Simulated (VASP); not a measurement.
Here is a VASP 6.6.1 calculation.

Contents of POSCAR:

```
Si
1.0
   -3.3273296544      3.3273296544      1.9218805215
    3.3273296544     -3.3273296544      1.9218805215
    3.3273296544      3.3273296544     -1.9218805215
Si
4
Direct
    0.1299728519      0.1299728519      0.3575063991
    0.7724664528      0.7724664528      0.6424936010
    0.2275335472      0.8700271481      0.0000000000
    0.8700271481      0.2275335472      0.0000000000
```

The input INCAR.step1:

```
PREC     = Accurate       # precision mode
ENCUT    = 520            # plane-wave cutoff, eV
ISMEAR   = 0              # smearing method
SIGMA    = 0.05           # smearing width, eV
LREAL    = False          # projectors in reciprocal space
LASPH    = True           # aspherical terms in the spheres
NELM     = 100            # most SCF steps
NBANDS   = 16             # bands
GGA      = PE             # functional
ALGO     = Normal         # electronic algorithm
EDIFF    = 1E-4           # SCF threshold, eV
LWAVE    = True           # write WAVECAR
LCHARG   = False          # write CHGCAR
```

Contents of INCAR.step2:

```
PREC     = Accurate       # precision mode
ENCUT    = 520            # plane-wave cutoff, eV
EDIFF    = 1E-6           # SCF threshold, eV
ISMEAR   = 0              # smearing method
SIGMA    = 0.05           # smearing width, eV
LREAL    = False          # projectors in reciprocal space
LASPH    = True           # aspherical terms in the spheres
NELM     = 100            # most SCF steps
ALGO     = Normal         # electronic algorithm
ISIF     = 2              # what is computed and relaxed
LWAVE    = False          # write WAVECAR
LCHARG   = True           # write CHGCAR
METAGGA  = R2SCAN         # meta-GGA
LMIXTAU  = True         
LELF     = True           # ELF
LVHAR    = True         
NBANDS   = 16             # bands
ISTART   = 1
```

KPOINTS

```
regular mesh
0
Gamma
  10 10 10
```

Potentials or basis: VASP PAW PBE potentials, release 64 (Si).

The run is started by

```bash
$ cat potpaw_PBE.64/Si/POTCAR > POTCAR
$ cp INCAR.step1 INCAR
$ mpirun -np 1 vasp_std > vasp.out
$ cp INCAR.step2 INCAR
$ mpirun -np 1 vasp_std > vasp.out
```

(1) Estimate the pressure.

(2) Estimate the band gap on the k mesh.

## Answers

(1) -1.3 GPa.

(2) 0.27 eV, indirect (least direct gap 1.05 eV).

Caveat: the cell differs from its parent crystal (mode 4 (156.1 1/cm) frozen in, largest displacement +0.188 Å); the PAW data sets were made with another functional, which shifts forces and pressure a little.

The r2SCAN single point behind this (4 atoms in its input) needed 3.6 min of wall time on one MPI rank of Intel Xeon 6975P-C (Granite Rapids). The host was shared with other jobs.
